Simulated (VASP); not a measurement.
# GaN: NMR shieldings, part 3 of 5

Wanted: the shieldings and field gradients at the nuclei of GaN. The cell is of the zinc-blende type, one of the forms listed for this formula. The start is a computed cell from the Materials Project.

VASP 6.6.1, plane waves and PAW; the level of theory is named at each step.

So far. Step 2 (Ground state): The cell has a gap of 1.72 eV on this mesh and a pressure of +5.0 GPa, which holds the misfit of the given cell and coordinates with this functional, and any error of cutoff, mesh and data sets. Spin-orbit coupling is left out, which can shift or reorder these edges.

### Step 4. Another functional

This step: chemical shifts by linear response (GIPAW), LDA; plane waves and PAW (Ga_d, N) (VASP 6.6.1).

The functional is changed, to see how much the shieldings depend on it.

Input file INCAR:

```
SYSTEM = GaN
PREC = Accurate
ENCUT = 560
EDIFF = 1E-09
NELM = 100
ISMEAR = 0
SIGMA = 0.01
LREAL = .FALSE.
ALGO = Normal
GGA = CA
NBANDS = 15
LWAVE = .FALSE.
LCHARG = .FALSE.
KPAR = 2
LCHIMAG = .TRUE.
LEFG = .TRUE.
DQ = 0.001
ICHIBARE = 1
LNMR_SYM_RED = .TRUE.
```

Input file POSCAR:

```
GaN
1.0
    0.0000000000      2.2535006075      2.2535006075
    2.2535006075      0.0000000000      2.2535006075
    2.2535006075      2.2535006075      0.0000000000
Ga N
1 1
Direct
    0.0000000000      0.0000000000      0.0000000000
    0.2500000000      0.2500000000      0.2500000000
```

Input file KPOINTS:

```
Automatic mesh
0
Gamma
16 16 16
0 0 0
```

Potentials, in the order of the species: Ga_d and N (PBE family, release 64).

Started as:

```console
$ mpirun -np 2 vasp_std
```

What it wrote:

```text
[banner, memory and clock lines left out]
running    2 mpi-ranks, on    1 nodes
 distrk:  each k-point on    1 cores,    2 groups
 distr:  one band on    1 cores,    1 groups

 POSCAR found type information on POSCAR GaN
 POSCAR found :  2 types and       2 ions
|                                                                             |
|               ----> ADVICE to this user running VASP <----                  |
|                                                                             |
|     You enforced a specific xc type in the INCAR file but a different       |
|     [... a line on the potential file left out ...]
|     I HOPE YOU KNOW WHAT YOU ARE DOING!                                     |
|                                                                             |

 LDA part: xc-table for (Slater(with rela. corr.)+CA(PZ))
 , standard interpolation
 POSCAR, INCAR and KPOINTS ok, starting setup
 FFT: planning ... GRIDC
 FFT: planning ... GRID_SOFT
 FFT: planning ... GRID
 WAVECAR not read
 entering main loop
       N       E                     dE             d eps       ncg     rms          rms(c)
DAV:   1     0.833913397287E+02    0.83391E+02   -0.98811E+03  4889   0.224E+03
DAV:   2    -0.962652624860E+01   -0.93018E+02   -0.86619E+02  5044   0.346E+02
DAV:   3    -0.157837444890E+02   -0.61572E+01   -0.61289E+01  4819   0.779E+01
DAV:   4    -0.158628423916E+02   -0.79098E-01   -0.79081E-01  5543   0.942E+00
DAV:   5    -0.158639840561E+02   -0.11417E-02   -0.11416E-02  5197   0.101E+00    0.726E+00
DAV:   6    -0.140355636724E+02    0.18284E+01   -0.47506E+00  6546   0.441E+01    0.266E+00
DAV:   7    -0.140136839862E+02    0.21880E-01   -0.28357E-01  4847   0.646E+00    0.169E+00
DAV:   8    -0.139909195108E+02    0.22764E-01   -0.75679E-02  5176   0.285E+00    0.763E-01
DAV:   9    -0.139868105327E+02    0.41090E-02   -0.13350E-02  6172   0.235E+00    0.227E-01
DAV:  10    -0.139869554663E+02   -0.14493E-03   -0.13576E-03  5014   0.448E-01    0.145E-01
DAV:  11    -0.139869163215E+02    0.39145E-04   -0.11446E-04  6857   0.226E-01    0.287E-02
DAV:  12    -0.139869165931E+02   -0.27164E-06   -0.12674E-05  4977   0.405E-02    0.192E-02
DAV:  13    -0.139869164752E+02    0.11787E-06   -0.52509E-07  5563   0.703E-03    0.850E-03
DAV:  14    -0.139869164033E+02    0.71891E-07   -0.22197E-07  4882   0.348E-03    0.233E-04
DAV:  15    -0.139869164027E+02    0.66620E-09   -0.64724E-09  5661   0.105E-03
ion   1
     0.0000000     0.0000000     0.0000000    -0.0000000     0.0000000    -0.0000000
     0.0000481     0.0000000     0.0000000    -0.0000000     0.0000000    -0.0000000
     0.0000628     0.0000000     0.0000000    -0.0000000     0.0000000    -0.0000000
     0.0000820     0.0000000     0.0000000    -0.0000000     0.0000000    -0.0000000
     0.0001070     0.0000000     0.0000000    -0.0000000     0.0000000    -0.0000000

     0.0000000     0.0000000    -0.0000000    -0.0000000    -0.0000000    -0.0000000
     0.0000481     0.0000000    -0.0000000    -0.0000000    -0.0000000    -0.0000000
     0.0000628     0.0000000    -0.0000000    -0.0000000    -0.0000000    -0.0000000
     0.0000820     0.0000000    -0.0000000    -0.0000000    -0.0000000    -0.0000000
     0.0001070     0.0000000    -0.0000000    -0.0000000    -0.0000000    -0.0000000

ion   2
     0.0000000     0.0000000     0.0000000    -0.0000000    -0.0000000     0.0000000
     0.0000281     0.0000000     0.0000000    -0.0000000    -0.0000000     0.0000000
     0.0000381     0.0000000     0.0000000    -0.0000000    -0.0000000     0.0000000
     0.0000517     0.0000000     0.0000000    -0.0000000    -0.0000000     0.0000000
     0.0000701     0.0000000     0.0000000    -0.0000000    -0.0000000     0.0000000

     0.0000000     0.0000000     0.0000000    -0.0000000    -0.0000000     0.0000000
     0.0000281     0.0000000     0.0000000    -0.0000000    -0.0000000     0.0000000
     0.0000381     0.0000000     0.0000000    -0.0000000    -0.0000000     0.0000000
     0.0000517     0.0000000     0.0000000    -0.0000000    -0.0000000     0.0000000
     0.0000701     0.0000000     0.0000000    -0.0000000    -0.0000000     0.0000000

   1 F= -.13986916E+02 E0= -.13986916E+02  d E =-.199169E-11
DAV:   1    -0.898749603905E+02   -0.89875E+02    0.00000E+00     0   0.000E+00
DAV:   2    -0.898749603905E+02    0.00000E+00    0.00000E+00     0   0.000E+00
BDIR= 1  IDIR= 2  IQ= -1
DAV:   1    -0.179744530305E+03   -0.17974E+03   -0.13826E-02  6047   0.999E-01
DAV:   2    -0.179744587690E+03   -0.57385E-04   -0.57385E-04  4406   0.220E-01
DAV:   3    -0.179744588611E+03   -0.92126E-06   -0.92127E-06  7029   0.256E-02
DAV:   4    -0.179744588612E+03   -0.14685E-08   -0.14526E-08  4798   0.951E-04
DAV:   5    -0.179744588612E+03   -0.13870E-10   -0.16337E-10  4987   0.101E-04
       N       E                     dE             d eps       ncg     rms
RMM:   1    -0.289970972421E+02   -0.28997E+02   -0.22723E+02  5263   0.192E+02
RMM:   2    -0.375866257544E+02   -0.85895E+01   -0.33926E+01  8997   0.314E+01
RMM:   3    -0.389968621140E+02   -0.14102E+01   -0.66581E+00  9231   0.893E+00
RMM:   4    -0.391317248875E+02   -0.13486E+00   -0.37131E-01  9165   0.200E+00
RMM:   5    -0.391442757896E+02   -0.12551E-01   -0.48272E-02  9366   0.667E-01
RMM:   6    -0.391459213743E+02   -0.16456E-02   -0.46543E-03  9260   0.186E-01
RMM:   7    -0.391460886950E+02   -0.16732E-03   -0.67676E-04  9430   0.622E-02
RMM:   8    -0.391461085101E+02   -0.19815E-04   -0.50656E-05  9232   0.178E-02
RMM:   9    -0.391461105740E+02   -0.20639E-05   -0.79807E-06  9362   0.605E-03
RMM:  10    -0.391461108091E+02   -0.23507E-06   -0.51804E-07  8927   0.200E-03
RMM:  11    -0.391461108346E+02   -0.25455E-07   -0.10950E-07  8247   0.689E-04
RMM:  12    -0.391461108380E+02   -0.34178E-08   -0.61471E-09  7290   0.252E-04
RMM:  13    -0.391461108383E+02   -0.33794E-09   -0.14231E-09  6545   0.109E-04
BDIR= 1  IDIR= 2  IQ=  0
DAV:   1    -0.179749787089E+03   -0.17975E+03   -0.14293E-10  3134   0.137E-04
DAV:   2    -0.179749787089E+03    0.28962E-10   -0.37898E-11  2854   0.721E-05
       N       E                     dE             d eps       ncg     rms
RMM:   1    -0.290037594571E+02   -0.29004E+02   -0.22722E+02  5260   0.192E+02
RMM:   2    -0.376081311031E+02   -0.86044E+01   -0.33970E+01  8903   0.314E+01
RMM:   3    -0.390305254472E+02   -0.14224E+01   -0.67137E+00  9198   0.893E+00
RMM:   4    -0.391667052017E+02   -0.13618E+00   -0.37416E-01  9161   0.201E+00
RMM:   5    -0.391793088683E+02   -0.12604E-01   -0.48508E-02  9301   0.665E-01
RMM:   6    -0.391809601121E+02   -0.16512E-02   -0.46735E-03  9166   0.186E-01
[...]
BDIR= 3  IDIR= 1  IQ=  0
DAV:   1    -0.179749787089E+03   -0.17975E+03   -0.14294E-10  3134   0.137E-04
DAV:   2    -0.179749787089E+03   -0.10203E-10   -0.37831E-11  2854   0.721E-05
       N       E                     dE             d eps       ncg     rms
RMM:   1    -0.312598155925E+02   -0.31260E+02   -0.29248E+02  5538   0.205E+02
RMM:   2    -0.459445832956E+02   -0.14685E+02   -0.69746E+01  9106   0.350E+01
RMM:   3    -0.484437031203E+02   -0.24991E+01   -0.97401E+00  9166   0.979E+00
RMM:   4    -0.486469388230E+02   -0.20324E+00   -0.59230E-01  9228   0.254E+00
RMM:   5    -0.486680754046E+02   -0.21137E-01   -0.73698E-02  9271   0.798E-01
RMM:   6    -0.486705992894E+02   -0.25239E-02   -0.78899E-03  9264   0.233E-01
RMM:   7    -0.486708870645E+02   -0.28778E-03   -0.83144E-04  9304   0.738E-02
RMM:   8    -0.486709194785E+02   -0.32414E-04   -0.91434E-05  9254   0.239E-02
RMM:   9    -0.486709234479E+02   -0.39694E-05   -0.17376E-05  9221   0.820E-03
RMM:  10    -0.486709238894E+02   -0.44150E-06   -0.76995E-07  8947   0.272E-03
RMM:  11    -0.486709239343E+02   -0.44937E-07   -0.21445E-07  8444   0.101E-03
RMM:  12    -0.486709239401E+02   -0.57758E-08   -0.87950E-09  7718   0.355E-04
RMM:  13    -0.486709239407E+02   -0.53458E-09   -0.23128E-09  6874   0.144E-04
BDIR= 3  IDIR= 1  IQ=  1
DAV:   1    -0.179765841890E+03   -0.17977E+03   -0.13442E-02  6195   0.100E+00
DAV:   2    -0.179765895397E+03   -0.53507E-04   -0.53507E-04  4616   0.216E-01
DAV:   3    -0.179765896092E+03   -0.69486E-06   -0.69487E-06  6953   0.229E-02
DAV:   4    -0.179765896094E+03   -0.16609E-08   -0.16544E-08  4798   0.107E-03
DAV:   5    -0.179765896094E+03   -0.28820E-10   -0.21234E-10  5014   0.124E-04
       N       E                     dE             d eps       ncg     rms
RMM:   1    -0.312662892536E+02   -0.31266E+02   -0.29239E+02  5544   0.205E+02
RMM:   2    -0.459522123829E+02   -0.14686E+02   -0.69740E+01  9136   0.350E+01
RMM:   3    -0.484494128572E+02   -0.24972E+01   -0.97358E+00  9217   0.980E+00
RMM:   4    -0.486514350497E+02   -0.20202E+00   -0.57913E-01  9249   0.253E+00
RMM:   5    -0.486722132982E+02   -0.20778E-01   -0.74983E-02  9331   0.799E-01
RMM:   6    -0.486747618266E+02   -0.25485E-02   -0.78163E-03  9295   0.234E-01
RMM:   7    -0.486750625899E+02   -0.30076E-03   -0.87947E-04  9381   0.746E-02
RMM:   8    -0.486750974763E+02   -0.34886E-04   -0.10012E-04  9336   0.243E-02
RMM:   9    -0.486751019497E+02   -0.44733E-05   -0.18472E-05  9336   0.835E-03
RMM:  10    -0.486751024571E+02   -0.50742E-06   -0.10741E-06  9113   0.279E-03
RMM:  11    -0.486751025161E+02   -0.58989E-07   -0.23908E-07  8628   0.103E-03
RMM:  12    -0.486751025220E+02   -0.58662E-08   -0.89997E-09  7893   0.359E-04
RMM:  13    -0.486751025225E+02   -0.53218E-09   -0.22702E-09  7031   0.145E-04
BDIR= 3  IDIR= 2  IQ= -1
DAV:   1    -0.179744530305E+03   -0.17974E+03   -0.13826E-02  6047   0.999E-01
DAV:   2    -0.179744587690E+03   -0.57385E-04   -0.57385E-04  4406   0.220E-01
DAV:   3    -0.179744588611E+03   -0.92123E-06   -0.92127E-06  7029   0.256E-02
DAV:   4    -0.179744588612E+03   -0.14559E-08   -0.14527E-08  4798   0.951E-04
DAV:   5    -0.179744588612E+03   -0.17167E-10   -0.16316E-10  4987   0.101E-04
       N       E                     dE             d eps       ncg     rms
RMM:   1    -0.309027994832E+02   -0.30903E+02   -0.27884E+02  5101   0.208E+02
RMM:   2    -0.453339226336E+02   -0.14431E+02   -0.67854E+01  9090   0.351E+01
RMM:   3    -0.475366430456E+02   -0.22027E+01   -0.88297E+00  9189   0.972E+00
RMM:   4    -0.477346886027E+02   -0.19805E+00   -0.54750E-01  9193   0.248E+00
RMM:   5    -0.477544379625E+02   -0.19749E-01   -0.69015E-02  9297   0.776E-01
RMM:   6    -0.477566764681E+02   -0.22385E-02   -0.71844E-03  9265   0.228E-01
RMM:   7    -0.477569332974E+02   -0.25683E-03   -0.71093E-04  9362   0.709E-02
RMM:   8    -0.477569611707E+02   -0.27873E-04   -0.82292E-05  9310   0.224E-02
RMM:   9    -0.477569646465E+02   -0.34758E-05   -0.12019E-05  9311   0.751E-03
RMM:  10    -0.477569650840E+02   -0.43757E-06   -0.11011E-06  9081   0.261E-03
RMM:  11    -0.477569651437E+02   -0.59672E-07   -0.22521E-07  8604   0.960E-04
RMM:  12    -0.477569651497E+02   -0.59551E-08   -0.10553E-08  7899   0.344E-04
RMM:  13    -0.477569651503E+02   -0.66628E-09   -0.27553E-09  7096   0.140E-04
BDIR= 3  IDIR= 2  IQ=  0
DAV:   1    -0.179749787089E+03   -0.17975E+03   -0.14292E-10  3134   0.137E-04
DAV:   2    -0.179749787089E+03   -0.15490E-10   -0.37883E-11  2854   0.721E-05
       N       E                     dE             d eps       ncg     rms
RMM:   1    -0.308801031900E+02   -0.30880E+02   -0.27896E+02  5098   0.208E+02
RMM:   2    -0.452576771522E+02   -0.14378E+02   -0.67515E+01  9051   0.351E+01
RMM:   3    -0.474426636059E+02   -0.21850E+01   -0.87307E+00  9141   0.971E+00
RMM:   4    -0.476438703055E+02   -0.20121E+00   -0.56917E-01  9176   0.248E+00
RMM:   5    -0.476642070516E+02   -0.20337E-01   -0.67173E-02  9240   0.774E-01
RMM:   6    -0.476664334279E+02   -0.22264E-02   -0.73775E-03  9235   0.228E-01
RMM:   7    -0.476666772870E+02   -0.24386E-03   -0.65156E-04  9268   0.699E-02
RMM:   8    -0.476667024176E+02   -0.25131E-04   -0.74172E-05  9202   0.219E-02
RMM:   9    -0.476667054359E+02   -0.30183E-05   -0.11057E-05  9156   0.740E-03
RMM:  10    -0.476667058065E+02   -0.37056E-06   -0.80516E-07  8908   0.256E-03
RMM:  11    -0.476667058512E+02   -0.44723E-07   -0.19152E-07  8383   0.938E-04
RMM:  12    -0.476667058570E+02   -0.57486E-08   -0.10436E-08  7691   0.341E-04
RMM:  13    -0.476667058576E+02   -0.67224E-09   -0.28019E-09  6910   0.140E-04
BDIR= 3  IDIR= 2  IQ=  1
DAV:   1    -0.179755177936E+03   -0.17976E+03   -0.13818E-02  6056   0.999E-01
DAV:   2    -0.179755235277E+03   -0.57340E-04   -0.57340E-04  4392   0.220E-01
DAV:   3    -0.179755236175E+03   -0.89794E-06   -0.89794E-06  7038   0.254E-02
DAV:   4    -0.179755236176E+03   -0.13915E-08   -0.13735E-08  4805   0.926E-04
DAV:   5    -0.179755236176E+03    0.41496E-11   -0.14751E-10  4951   0.960E-05
       N       E                     dE             d eps       ncg     rms
RMM:   1    -0.308551018088E+02   -0.30855E+02   -0.27907E+02  5098   0.208E+02
RMM:   2    -0.451812170424E+02   -0.14326E+02   -0.67197E+01  9086   0.351E+01
RMM:   3    -0.473530553077E+02   -0.21718E+01   -0.86809E+00  9184   0.970E+00
RMM:   4    -0.475535181841E+02   -0.20046E+00   -0.57031E-01  9187   0.248E+00
RMM:   5    -0.475734295233E+02   -0.19911E-01   -0.65186E-02  9302   0.771E-01
RMM:   6    -0.475755640024E+02   -0.21345E-02   -0.70962E-03  9271   0.226E-01
RMM:   7    -0.475757954778E+02   -0.23148E-03   -0.62761E-04  9356   0.694E-02
RMM:   8    -0.475758198437E+02   -0.24366E-04   -0.73182E-05  9321   0.219E-02
RMM:   9    -0.475758228881E+02   -0.30444E-05   -0.11086E-05  9308   0.743E-03
RMM:  10    -0.475758232748E+02   -0.38672E-06   -0.88426E-07  9109   0.258E-03
RMM:  11    -0.475758233211E+02   -0.46278E-07   -0.18914E-07  8596   0.938E-04
RMM:  12    -0.475758233268E+02   -0.57360E-08   -0.10552E-08  7885   0.346E-04
RMM:  13    -0.475758233275E+02   -0.72956E-09   -0.31882E-09  7090   0.143E-04
       N       E                     dE             d eps       ncg     rms
RLQ:   1    -0.258906510154E+01   -0.25891E+01   -0.55519E+01  6257   0.856E+01
RLQ:   2    -0.264289506986E+01   -0.53830E-01   -0.27770E-01  8499   0.318E+00
RLQ:   3    -0.265340031401E+01   -0.10505E-01   -0.31441E-02  8524   0.783E-01
RLQ:   4    -0.265448647386E+01   -0.10862E-02   -0.32704E-03  8560   0.232E-01
RLQ:   5    -0.265460188082E+01   -0.11541E-03   -0.34451E-04  8630   0.789E-02
RLQ:   6    -0.265461526011E+01   -0.13379E-04   -0.61575E-05  8572   0.283E-02
RLQ:   7    -0.265461681487E+01   -0.15548E-05   -0.36206E-06  8507   0.962E-03
RLQ:   8    -0.265461695217E+01   -0.13730E-06   -0.64031E-07  8021   0.362E-03
RLQ:   9    -0.265461697164E+01   -0.19476E-07   -0.61327E-08  7128   0.131E-03
RLQ:  10    -0.265461697393E+01   -0.22878E-08   -0.11423E-08  6413   0.529E-04
RLQ:  11    -0.265461697436E+01   -0.42481E-09   -0.14435E-09  5531   0.213E-04
```

The job ended after 29 min (2 MPI ranks of AMD EPYC 7R43, shared host; peak memory 0.78 GiB).

OUTCAR, selected parts (step 4):

```text
The static configuration has the point symmetry T_d .

 Found    145 irreducible k-points:

   NELECT =      18.0000    total number of electrons

  Total       -0.8573010     -0.8573010     -0.8573010      0.0000000     -0.0000000     -0.0000000
  in kB      -60.0123871    -60.0123871    -60.0123871      0.0000000     -0.0000000     -0.0000000
  external PRESSURE =     -60.0123871 kB  Pullay stress =       0.0000000 kB

 POSITION                                       TOTAL-FORCE (eV/Angst)
 -----------------------------------------------------------------------------------
      0.00000      0.00000      0.00000         0.000000      0.000000      0.000000
      1.12675      1.12675      1.12675        -0.000000     -0.000000     -0.000000
 -----------------------------------------------------------------------------------
    total drift:                                0.000000      0.000000      0.000000

  ORBITAL MAGNETIC SUSCEPTIBILITY, excluding core contribution
 -------------------------------------------------------------
  Approximate magnetic susceptibility, pGv (10^-6 cm^3/mole)
     1        -16.331003         -0.000000         -0.000000
     2         -0.000000        -16.331003          0.000000
     3         -0.000000          0.000000        -16.331003
 -------------------------------------------------------------
  Approximate magnetic susceptibility, vGv (10^-6 cm^3/mole)
     1        -15.360239          0.000000          0.000000
     2          0.000000        -15.360239          0.000000
     3          0.000000          0.000000        -15.360239

  BDIR labels direction of applied magnetic field (i.e. B0)
  For BDIR==1, B0 along x-axis, etc.
  Induced field listed along cartesian directions for each BDIR
 ------------------------------------------------------------------------------------------
                 EXCLUDING G=0 CONTRIBUTION              INCLUDING G=0 CONTRIBUTION
 ------------------------------------------------------------------------------------------
  ion  BDIR            X           Y           Z                X           Y           Z
          (   iso_shield        span        skew ) (   iso_shield        span        skew )
 ------------------------------------------------------------------------------------------
    1     1    1306.8616     -0.0000     -0.0000        1319.0782     -0.0000     -0.0000
          2       0.0000   1306.8616      0.0000           0.0000   1319.0782     -0.0000
          3      -0.0000      0.0000   1306.8616          -0.0000     -0.0000   1319.0782
          (    1306.8616      0.0000      0.0000 ) (    1319.0782      0.0000      0.0000 )

    2     1     102.0599     -0.0000      0.0000         114.2765     -0.0000      0.0000
          2       0.0000    102.0599      0.0000           0.0000    114.2765     -0.0000
          3      -0.0000      0.0000    102.0599          -0.0000      0.0000    114.2765
          (     102.0599      0.0000      0.0000 ) (     114.2765      0.0000      0.0000 )
 ------------------------------------------------------------------------------------------

[... 10 parts as in an earlier step ...]

[... 1 further part left out ...]
```

The PAW data sets were made with PBE, though LDA sets exist; this is a small mismatch.

Numbers from this step:

```yaml
free_energy_toten: -13.99 eV
fermi_energy: 4.979 eV
pressure: -6.001 GPa
gap_on_the_k_mesh: 1.739 eV
least_direct_gap_on_the_k_mesh: 1.739 eV
```

Valence and core; the G = 0 term is that of a spherical sample. NMR shielding, by row:

```csv
atom,isotropic shielding (ppm),span (ppm),skew,isotropic shielding without the G = 0 term (ppm)
Ga1,1319,0,-,1307
N2,114.3,0,-,102.1
```

Electric field gradients, by row:

```csv
atom,Vxx (V/Å²),Vyy (V/Å²),Vzz (V/Å²),asymmetry
Ga1,0,0,0,-
N2,-0.001,-0.001,0.001,-
```

Against the first run the largest change is -37.1 ppm, on Ga1.

(Continued in part 4 of 5.)

[Lines on the potential files, build, host, timing and source positions are cut from VASP's logs without a mark.]

[Logs are printed without paths, hosts, clocks, repeated set-up lines and the standing remarks that a program may print on its own settings, such as how far it seeks lower states.]

[Hosts, paths, dates, database ids (printed as entryN), source tags and the programs' standing remarks are cut or masked in the printed files.]
